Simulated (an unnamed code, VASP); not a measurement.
# MnAu2 in two plane-wave programs, part 2 of 2

One calculation is typed for both programs; each brings its own data sets and cutoff. How far apart do they land?  The cell comes out of the VASP series on this material, whose earlier steps may have relaxed, scaled or displaced it; both programs get it as it stands.

VASP 6.6.1 and the unnamed code.

So far: Starting point; the unnamed code: relaxation of cell and atoms, PBEsol with D3(BJ).

### Step 3. VASP: relaxation of cell and atoms, PBEsol with D3(BJ)

Level of this step: PBEsol with D3(BJ), spin-polarised from a ferromagnetic start (one magnetic atom a cell); plane waves and PAW (Au, Mn_pv) (VASP).

The same cell, functional, mesh and smearing now go to VASP, with its own data sets and cutoff.

Lines of VASP's logs that name or quote its potential files are left out.

Contents of INCAR:

```
SYSTEM = MnAu2
PREC = Accurate
ENCUT = 450
EDIFF = 1E-06
NELM = 100
ISMEAR = 1
SIGMA = 0.15
LREAL = .FALSE.
ALGO = Normal
GGA = PS
IVDW = 12
NBANDS = 28
ISPIN = 2
MAGMOM = 0 0 4
LASPH = .TRUE.
LMAXMIX = 4
LORBIT = 11
LWAVE = .FALSE.
LCHARG = .FALSE.
KPAR = 4
IBRION = 2
NSW = 50
ISIF = 3
EDIFFG = -0.006
```

Contents of POSCAR:

```
MnAu2
1.0
   -1.6491693635      1.6491693635      4.2652177806
    1.6491693635     -1.6491693635      4.2652177806
    1.6491693635      1.6491693635     -4.2652177806
Au Mn
2 1
Direct
    0.3390603847      0.3390603847      0.0000000000
    0.6609396153      0.6609396153      0.0000000000
    0.0000000000      0.0000000000      0.0000000000
```

Contents of KPOINTS:

```
Automatic mesh
0
Gamma
14 14 14
0 0 0
```

PAW data sets: Au and Mn_pv (PBE family, release 64).

Launch:

```bash
$ mpirun -np 4 vasp_std
```

Numbers of over 12 decimals in the logs are rounded to 6 here.

What it wrote:

```text
[banner, memory and clock lines left out]
running    4 mpi-ranks, on    1 nodes
 distrk:  each k-point on    1 cores,    4 groups
 distr:  one band on    1 cores,    1 groups

 POSCAR found type information on POSCAR AuMn
 POSCAR found :  2 types and       3 ions
|                                                                             |
|               ----> ADVICE to this user running VASP <----                  |
|                                                                             |
|     You enforced a specific xc type in the INCAR file but a different       |
|     [... a line on the potential file left out ...]
|     I HOPE YOU KNOW WHAT YOU ARE DOING!                                     |
|                                                                             |

 LDA part: xc-table for (Slater+PW92), standard interpolation
 POSCAR, INCAR and KPOINTS ok, starting setup
 FFT: planning ... GRIDC
 FFT: planning ... GRID_SOFT
 FFT: planning ... GRID
 WAVECAR not read
 entering main loop
       N       E                     dE             d eps       ncg     rms          rms(c)
DAV:   1     0.279004361253E+03    0.27900E+03   -0.16776E+04 27808   0.122E+03
DAV:   2    -0.836604697104E+01   -0.28737E+03   -0.27036E+03 27864   0.341E+02
DAV:   3    -0.192249923994E+02   -0.10859E+02   -0.10700E+02 30304   0.742E+01
DAV:   4    -0.193342095676E+02   -0.10922E+00   -0.10917E+00 30748   0.730E+00
DAV:   5    -0.193361460969E+02   -0.19365E-02   -0.19365E-02 29508   0.979E-01    0.176E+01
DAV:   6    -0.180051959622E+02    0.13310E+01   -0.52913E+00 29180   0.258E+01    0.108E+01
DAV:   7    -0.179203055194E+02    0.84890E-01   -0.17201E+00 29484   0.257E+01    0.946E+00
DAV:   8    -0.177127945108E+02    0.20751E+00   -0.37500E-01 29404   0.748E+00    0.399E+00
DAV:   9    -0.177044615279E+02    0.83330E-02   -0.44320E-02 31424   0.250E+00    0.161E+00
DAV:  10    -0.177078607672E+02   -0.33992E-02   -0.12998E-02 29404   0.120E+00    0.234E-01
DAV:  11    -0.177082337755E+02   -0.37301E-03   -0.10051E-03 29368   0.326E-01    0.743E-02
DAV:  12    -0.177082577773E+02   -0.24002E-04   -0.12933E-04 29828   0.860E-02    0.357E-02
DAV:  13    -0.177082576115E+02    0.16575E-06   -0.74472E-06 30336   0.210E-02
   1 F= -.19273843E+02 E0= -.19273579E+02  d E =-.192738E+02  mag=     3.9102
 curvature:   0.00 expect dE= 0.000E+00 dE for cont linesearch  0.000E+00
 trial: gam= 0.00000 g(F)=  0.202E-05 g(S)=  0.127E-03 ort = 0.000E+00 (trialstep = 0.100E+01)
 search vector abs. value=  0.129E-03
 bond charge predicted
       N       E                     dE             d eps       ncg     rms          rms(c)
DAV:   1    -0.177074654720E+02    0.79231E-03   -0.43781E-02 29508   0.204E+00    0.476E-01
DAV:   2    -0.177048578283E+02    0.26076E-02   -0.99940E-03 29320   0.126E+00    0.448E-01
DAV:   3    -0.177042781681E+02    0.57966E-03   -0.17922E-03 29416   0.723E-01    0.159E-01
DAV:   4    -0.177042293333E+02    0.48835E-04   -0.21396E-04 29524   0.158E-01    0.704E-02
DAV:   5    -0.177042220999E+02    0.72334E-05   -0.14393E-05 29896   0.354E-02    0.364E-02
DAV:   6    -0.177042209149E+02    0.11850E-05   -0.88463E-06 29304   0.327E-02    0.725E-03
DAV:   7    -0.177042206312E+02    0.28371E-06   -0.12600E-06 18276   0.128E-02
   2 F= -.19273737E+02 E0= -.19273474E+02  d E =0.105538E-03  mag=     3.9059
 trial-energy change:    0.000106  1 .order    0.000061   -0.000129    0.000251
 step:   0.2188(harm=  0.3396)  dis= 0.00005  next Energy=   -19.273856 (dE=-0.136E-04)
 bond charge predicted
       N       E                     dE             d eps       ncg     rms          rms(c)
DAV:   1    -0.177093895983E+02   -0.51687E-02   -0.26848E-02 29500   0.160E+00    0.372E-01
DAV:   2    -0.177077969551E+02    0.15926E-02   -0.61320E-03 29296   0.989E-01    0.352E-01
DAV:   3    -0.177074391682E+02    0.35779E-03   -0.10919E-03 29424   0.557E-01    0.124E-01
DAV:   4    -0.177074085480E+02    0.30620E-04   -0.12547E-04 29464   0.119E-01    0.560E-02
DAV:   5    -0.177074025942E+02    0.59538E-05   -0.89099E-06 30140   0.291E-02    0.281E-02
DAV:   6    -0.177074012668E+02    0.13273E-05   -0.53910E-06 29272   0.264E-02    0.530E-03
DAV:   7    -0.177074011531E+02    0.11376E-06   -0.75843E-07 14692   0.971E-03
   3 F= -.19273845E+02 E0= -.19273581E+02  d E =-.256799E-05  mag=     3.9095
 curvature:  -0.16 expect dE=-0.164E-05 dE for cont linesearch -0.131E-05
 trial: gam= 0.00000 g(F)=  0.615E-06 g(S)=  0.940E-05 ort =-0.321E-04 (trialstep = 0.844E+00)
 search vector abs. value=  0.100E-04
 reached required accuracy - stopping structural energy minimisation
```

Parts of OUTCAR (step 3):

```text
ion  position               nearest neighbor table
   1  0.339  0.339  0.000-   3 2.71   3 2.71   3 2.71   3 2.71   2 2.75   2 2.78   2 2.78   2 2.78
                             2 2.78   3 2.89
   2  0.661  0.661  0.000-   3 2.71   3 2.71   3 2.71   3 2.71   1 2.75   1 2.78   1 2.78   1 2.78
                             1 2.78   3 2.89
   3  0.000  0.000  0.000-   2 2.71   2 2.71   2 2.71   1 2.71   2 2.71   1 2.71   1 2.71   1 2.71
                             1 2.89   2 2.89

  LATTYP: Found a body centered tetragonal cell.
 ALAT       =     3.2983387270
 C/A-ratio  =     2.5862824492

 Subroutine GETGRP returns: Found 16 space group operations
 (whereof 16 operations were pure point group operations)

The static configuration has the point symmetry D_4h.

 Found    244 irreducible k-points:

   k-points           NKPTS =    244   k-points in BZ     NKDIM =    244   number of bands    NBANDS=     28

   dimension x,y,z NGX =    36 NGY =   36 NGZ =   36
   dimension x,y,z NGXF=    72 NGYF=   72 NGZF=   72

   ENCUT  =  450.0 eV  33.07 Ry    5.75 a.u.   8.41  8.41  8.41*2*pi/ulx,y,z

   NELECT =      35.0000    total number of electrons

 k-points in reciprocal lattice and weights: Automatic mesh
   0.00000000  0.00000000  0.00000000       0.000
   0.07142857  0.00000000  0.00000000       0.003
   0.14285714 -0.00000000  0.00000000       0.003
   0.21428571  0.00000000  0.00000000       0.003
   0.28571429  0.00000000 -0.00000000       0.003
   0.35714286  0.00000000 -0.00000000       0.003
   0.42857143  0.00000000  0.00000000       0.003
   0.50000000  0.00000000 -0.00000000       0.001
   0.07142857  0.07142857  0.00000000       0.003
[...]
-0.42857143 -0.42857143  0.42857143       0.001
   0.50000000  0.50000000  0.50000000       0.000

 Edisp (eV)   -1.56952

 average (electrostatic) potential at core
       1 -64.1986       2 -64.1986       3 -64.8266

 E-fermi :   9.6829

 spin component 1
 k-point     1 :       0.0000    0.0000    0.0000
  band No.  band energies     occupation
    ...
     15       6.6909      1.00000
     16       7.2306      1.00000
     17       7.2306      1.00000
     18       7.6954      1.00000
     19       8.1061      1.00000
     20      12.0684     -0.00000
     21      12.3811     -0.00000
     22      19.2788      0.00000
     23      19.2788      0.00000
     24      19.6561      0.00000
    ...

 k-point     2 :       0.0714    0.0000    0.0000
  band No.  band energies     occupation
    ...
     15       6.7140      1.00000
     16       7.2213      1.00000
     17       7.4797      1.00000
     18       7.6818      1.00000
     19       8.1742      1.00000
     20      11.7767     -0.00000
     21      12.8836      0.00000
     22      17.8969      0.00000
     23      18.8527      0.00000
     24      18.9969      0.00000
    ...

 k-point     3 :       0.1429   -0.0000    0.0000
  band No.  band energies     occupation
    ...
     15       6.7764      1.00000
     16       7.1990      1.00000
     17       7.6489      1.00000
     18       7.8218      1.00000
     19       8.3443      1.00000
     20      11.4796     -0.00000
     21      13.7420      0.00000
     22      15.9402      0.00000
     23      17.6203      0.00000
     24      18.7821      0.00000
    ...

 k-point     4 :       0.2143    0.0000    0.0000
  band No.  band energies     occupation
    ...
     15       6.8694      1.00000
     16       7.1966      1.00000
     17       7.6129      1.00000
     18       8.0950      1.00000
     19       8.5041      1.00000
     20      11.1645     -0.00000
     21      13.9042      0.00000
     22      14.8645      0.00000
     23      16.6107      0.00000
     24      18.8364      0.00000
    ...

 k-point     5 :       0.2857    0.0000   -0.0000
  band No.  band energies     occupation
    ...
     15       6.9483      1.00000
     16       7.3015      1.00000
     17       7.5845      1.00000
     18       8.3075      1.00000
     19       8.5362      1.00000
     20      10.7104     -0.00000
     21      12.1327     -0.00000
     22      15.2329      0.00000
     23      16.6833      0.00000
     24      19.2147      0.00000
    ...

 k-point     6 :       0.3571    0.0000   -0.0000
  band No.  band energies     occupation
    ...
     15       7.0106      1.00000
     16       7.5362      1.00000
     17       7.5747      1.00000
     18       8.4003      1.00000
     19       8.4785      1.00000
     20      10.0069     -0.00460
     21      10.6005     -0.00000
     22      14.8394      0.00000
     23      18.0001      0.00000
     24      19.9096      0.00000
    ...

 Edisp (eV)   -1.56644

  Total       0.01141     0.01141     0.01799     0.00000    -0.00000     0.00000
  in kB       0.39433     0.39433     0.62161     0.00000    -0.00000     0.00000
  external pressure =        0.47 kB  Pullay stress =        0.00 kB

  energy-cutoff  :      450.00
  volume of cell :       46.38
      direct lattice vectors                 reciprocal lattice vectors
    -1.648861705  1.648861705  4.264504710     0.000000000  0.303239501  0.117246910
     1.648861705 -1.648861705  4.264504710     0.303239501  0.000000000  0.117246910
     1.648861705  1.648861705 -4.264504710     0.303239501  0.303239501  0.000000000

 POSITION                                       TOTAL-FORCE (eV/Angst)
 -----------------------------------------------------------------------------------
      0.00000      0.00000      2.89190         0.000000     -0.000000      0.002525
      0.00000      0.00000      5.63711        -0.000000      0.000000     -0.002525
      0.00000      0.00000      0.00000        -0.000000     -0.000000     -0.000000
 -----------------------------------------------------------------------------------
    total drift:                               -0.000000     -0.000000      0.000000

  FREE ENERGIE OF THE ION-ELECTRON SYSTEM (eV)
  ---------------------------------------------------
  free  energy   TOTEN  =       -19.2738453809 eV

  energy  without entropy=      -19.2730522725  energy(sigma->0) =      -19.27358101

 reached required accuracy - stopping structural energy minimisation

 total charge
# of ion       s       p       d       tot
------------------------------------------
    1        0.642   0.458   8.686   9.785
    2        0.642   0.458   8.686   9.785
    3        0.280   6.240   4.982  11.502
--------------------------------------------------
tot          1.563   7.156  22.353  31.072

 magnetization (x)
# of ion       s       p       d       tot
------------------------------------------
    1       -0.033  -0.028   0.102   0.041
    2       -0.033  -0.028   0.102   0.041
    3        0.024   0.015   3.686   3.724
--------------------------------------------------
tot         -0.042  -0.041   3.889   3.807

[... 6 further parts left out ...]
```

CONTCAR:

```
MnAu2
   1.00000000000000
    -1.6488617045356957    1.6488617045356957    4.2645047100396161
     1.6488617045356957   -1.6488617045356957    4.2645047100396161
     1.6488617045356957    1.6488617045356957   -4.2645047100396161
  Au              Mn
     2     1
Direct
     0.3390660330279990    0.3390660330279990    0.0000000000000000
     0.6609339669720010    0.6609339669720010    0.0000000000000000
     0.0000000000000000    0.0000000000000000    0.0000000000000000
```

Dispersion corrections of this kind ignore metallic screening and tend to overbind metals. The run keeps the 16 symmetry operations of its start, so it cannot find a distortion of lower symmetry.

### Step 4. Side by side

Known differences besides the PAW data sets themselves: both relaxations stop at a tolerance, which leaves soft axes loose, and VASP keeps its plane-wave basis; the data sets hold 53 valence electrons in the unnamed code (default PAW (the set named soft_2) files) and 35 in VASP; the cutoff is 420 eV in the unnamed code and 450 eV in VASP; the unnamed code makes its cores anew for this functional, VASP keeps those of its PBE data sets; the unnamed code adds a Pulay correction to the stress that steers its cell, VASP none; site moments are counted in spheres of each program's own size. Total energies have different zeros and are not compared.

Compared:

```
                                         quantity  unnamed  VASP  difference
                                      volume (Å³)   46.46  46.38     +0.17 %
edge a after relaxation, in the typed setting (Å)   4.863  4.860     +0.06 %
                                total moment (μB)    3.91   3.91        0.00
                               moment on Mn3 (μB)    3.72   3.72        0.00
                               moment on Au1 (μB)    0.07   0.04       +0.03
                               moment on Au2 (μB)    0.07   0.04       +0.03
```

The walks stopped with 0.03 GPa left in the unnamed code and 0.05 GPa in VASP; each walk ends within a tolerance, so the volume difference is uncertain by about these residues over the bulk modulus, most in soft cells.

### Step 5. VASP: relaxation of cell and atoms, r2SCAN

The relaxed volume is the usual yardstick between codes: its relative difference is about their pressure difference at one cell divided by the bulk modulus. The cell compared in this pair holds 50.23 Å³, against 46.40 Å³ for the pair before.

INCAR: that of step 3 with these lines changed.

```diff
@@ -9,4 +9,4 @@
 ALGO = Normal
-GGA = PS
-IVDW = 12
+METAGGA = R2SCAN
+LASPH = .TRUE.
 NBANDS = 28
@@ -14,3 +14,2 @@
 MAGMOM = 0 0 4
-LASPH = .TRUE.
 LMAXMIX = 4
```

Contents of POSCAR:

```
MnAu2
1.0
   -1.6940317029      1.6940317029      4.3762622239
    1.6940317029     -1.6940317029      4.3762622239
    1.6940317029      1.6940317029     -4.3762622239
Au Mn
2 1
Direct
    0.3396803240      0.3396803240      0.0000000000
    0.6603196760      0.6603196760      0.0000000000
    0.0000000000      0.0000000000      0.0000000000
```

KPOINTS is that of step 3.

Launch:

```bash
$ mpirun -np 4 vasp_std
```

What it wrote:

```text
[banner, memory and clock lines left out]
running    4 mpi-ranks, on    1 nodes
[...]
[... a notice as in an earlier step ...]

 LDA part: xc-table for (None), standard interpolation
 POSCAR, INCAR and KPOINTS ok, starting setup
[...]
entering main loop
       N       E                     dE             d eps       ncg     rms          rms(c)
DAV:   1     0.175083882446E+03    0.17508E+03   -0.17192E+04 27840   0.123E+03
DAV:   2    -0.116760674669E+03   -0.29184E+03   -0.27425E+03 27892   0.344E+02
DAV:   3    -0.127738458672E+03   -0.10978E+02   -0.10831E+02 30504   0.753E+01
DAV:   4    -0.127860604658E+03   -0.12215E+00   -0.12209E+00 30612   0.770E+00
[...]
DAV:  15    -0.116934585711E+03    0.40001E-05   -0.10356E-06 19908   0.903E-03    0.394E-03
DAV:  16    -0.116934583921E+03    0.17898E-05   -0.48205E-07 15868   0.511E-03    0.124E-03
DAV:  17    -0.116934583294E+03    0.62709E-06   -0.10219E-07 14604   0.245E-03
   1 F= -.11693458E+03 E0= -.11693447E+03  d E =-.116935E+03  mag=     4.2018
[...]
reached required accuracy - stopping structural energy minimisation
```

OUTCAR, selected parts (step 5):

```text
  Total       -0.0174943     -0.0174943      0.0049525      0.0000000     -0.0000000     -0.0000000
  in kB       -0.5579563     -0.5579563      0.1579540      0.0000000     -0.0000000     -0.0000000
  external PRESSURE =      -0.3193196 kB  Pullay stress =       0.0000000 kB

 POSITION                                       TOTAL-FORCE (eV/Angst)
 -----------------------------------------------------------------------------------
      0.00000      0.00000      2.97306         0.000000     -0.000000     -0.001304
      0.00000      0.00000      5.77946        -0.000000     -0.000000      0.001304
      0.00000      0.00000      0.00000         0.000000      0.000000     -0.000000
 -----------------------------------------------------------------------------------
    total drift:                               -0.000000     -0.000000     -0.000000

  FREE ENERGIE OF THE ION-ELECTRON SYSTEM (eV)
  ---------------------------------------------------
  free  energy   TOTEN  =      -116.9345832940 eV

  energy  without entropy=     -116.9342547142  energy(sigma->0) =     -116.93447377

 magnetization (x)
# of ion       s       p       d       tot
------------------------------------------
    1       -0.042  -0.035   0.085   0.008
    2       -0.042  -0.035   0.085   0.008
    3        0.031   0.021   4.066   4.118
--------------------------------------------------
tot         -0.053  -0.050   4.237   4.134

[... 2 parts as in an earlier step ...]

[... 2 further parts left out ...]
[key lines of the parts left out:]
E-fermi :   8.6588
```

SCAN-type functionals tend to overstate the moments of itinerant magnets.

### Step 6. The unnamed code: relaxation of cell and atoms, r2SCAN

The same cell, functional, mesh and smearing now go to the unnamed code, which takes its cutoff from its data sets.

The cell comes out of the VASP series on this material, whose earlier steps may have relaxed, scaled or displaced it; both programs get it as it stands.

Contents of input.yaml:

```yaml
crystal:
  lattice:
    - [-1.6940317029, 1.6940317029, 4.3762622239]
    - [1.6940317029, -1.6940317029, 4.3762622239]
    - [1.6940317029, 1.6940317029, -4.3762622239]
  atoms:
    - { symbol: Au, position: [0.339680324, 0.339680324, 0.0] }
    - { symbol: Au, position: [0.660319676, 0.660319676, 0.0] }
    - { symbol: Mn, position: [0.0, 0.0, 0.0], spin: 4.0 }
hamiltonian:
  xc: r2scan
  pseudopotentials: { kind: paw }
magnetization:
  spin_polarized: true
kpoints:
  mp_grid: { grid: [14, 14, 14] }
scf:
  occupations: { method: methfessel_paxton, width: 0.15 }
relax:
  f_tol: 0.01
  max_steps: 60
  cell: { stress_tol: 0.05 }
output:
  forces: true
  stress: true
```

Launch:

```bash
$ dft run input.yaml --threads 4 --pin off --max-ram 9216MiB --backend cpu --events-out ev --progress --plain --runs-dir out
```

What it wrote:

```text
[...]
Crystal: 3 atoms, lattice volume = 50.235 Å³
Basis set: ecut = 500 eV, 1259 PW (Γ), FFT grids on a1+a3, a2+a3, a3, exchange–correlation on 100×100×160 points (64 copies of the dense FFT grid, shifted against one another)
Bands: 35, of which v1, the nominal top of the filled ones, is band 27 counted from 1 (26 counted from 0)
[...]
P = ⅓ Tr σ = 0.0081 GPa (0.081 kbar)
--- Relaxed structure (3 steps of the walk, 3 accepted, 1 SCFs on fresh bases) ---
[...]
cell:  # Å, volume = 50.1849 Å³
    - [-1.692678, 1.692678, 4.378895]
    - [1.692678, -1.692678, 4.378895]
    - [1.692678, 1.692678, -4.378895]
  atoms:
    - { symbol: Au, position: [0.339668, 0.339668, 0] }
    - { symbol: Au, position: [0.660332, 0.660332, 0] }
    - { symbol: Mn, position: [0, 0, 0] }
[key lines of the parts left out:]
SCF converged after 8 iterations
Magnetization: 4.1981 μB (28.5991 up, 24.4009 down)
Free energy (F): -30231.916526 eV
Fermi energy:    18.340590 eV
```

Wall time 1.7 min (4 threads of Arm Neoverse V1, shared host); peak memory 1.1 GiB.

### Step 7. Differences

What differs besides the data sets and the points named for the pairs above, as far as they apply: VASP keeps PBE cores, the unnamed code makes them for the functional; the cutoff is 500 eV in the unnamed code and 450 eV in VASP. Total energies have different zeros and are not compared.

Both answers:

```
                                         quantity  unnamed  VASP  difference
                                      volume (Å³)   50.18  50.23     -0.10 %
edge a after relaxation, in the typed setting (Å)   4.990  4.989     +0.03 %
                                total moment (μB)    4.20   4.20        0.00
                               moment on Mn3 (μB)    4.15   4.12       +0.03
```

The walks stopped with 0.01 GPa left in the unnamed code and -0.03 GPa in VASP; each walk ends within a tolerance, so the volume difference is uncertain by about these residues over the bulk modulus, most in soft cells.

### Step 8. Summary of results

| Quantity | Value |
| --- | --- |
| difference in volume (relaxation of cell and atoms, PBEsol with D3(BJ)) | 0.17 % |
| difference in volume (relaxation of cell and atoms, r2SCAN) | -0.100 % |

The difference in volume is 0.17 % (relaxation of cell and atoms, PBEsol with D3(BJ)), within the 1.2 % picked in this series as the mark of a large difference, as far as the stopping tolerances let one tell. Differences of this kind measure data sets and numerical settings, not the functional's error against experiment.

[Lines on the potential files, build, host, timing and source positions are cut from VASP's logs without a mark.]

[Logs are printed without paths, hosts, clocks, repeated set-up lines and the standing remarks that a program may print on its own settings, such as how far it seeks lower states.]

[Hosts, paths, dates, database ids (printed as entryN), source tags and the programs' standing remarks are cut or masked in the printed files.]
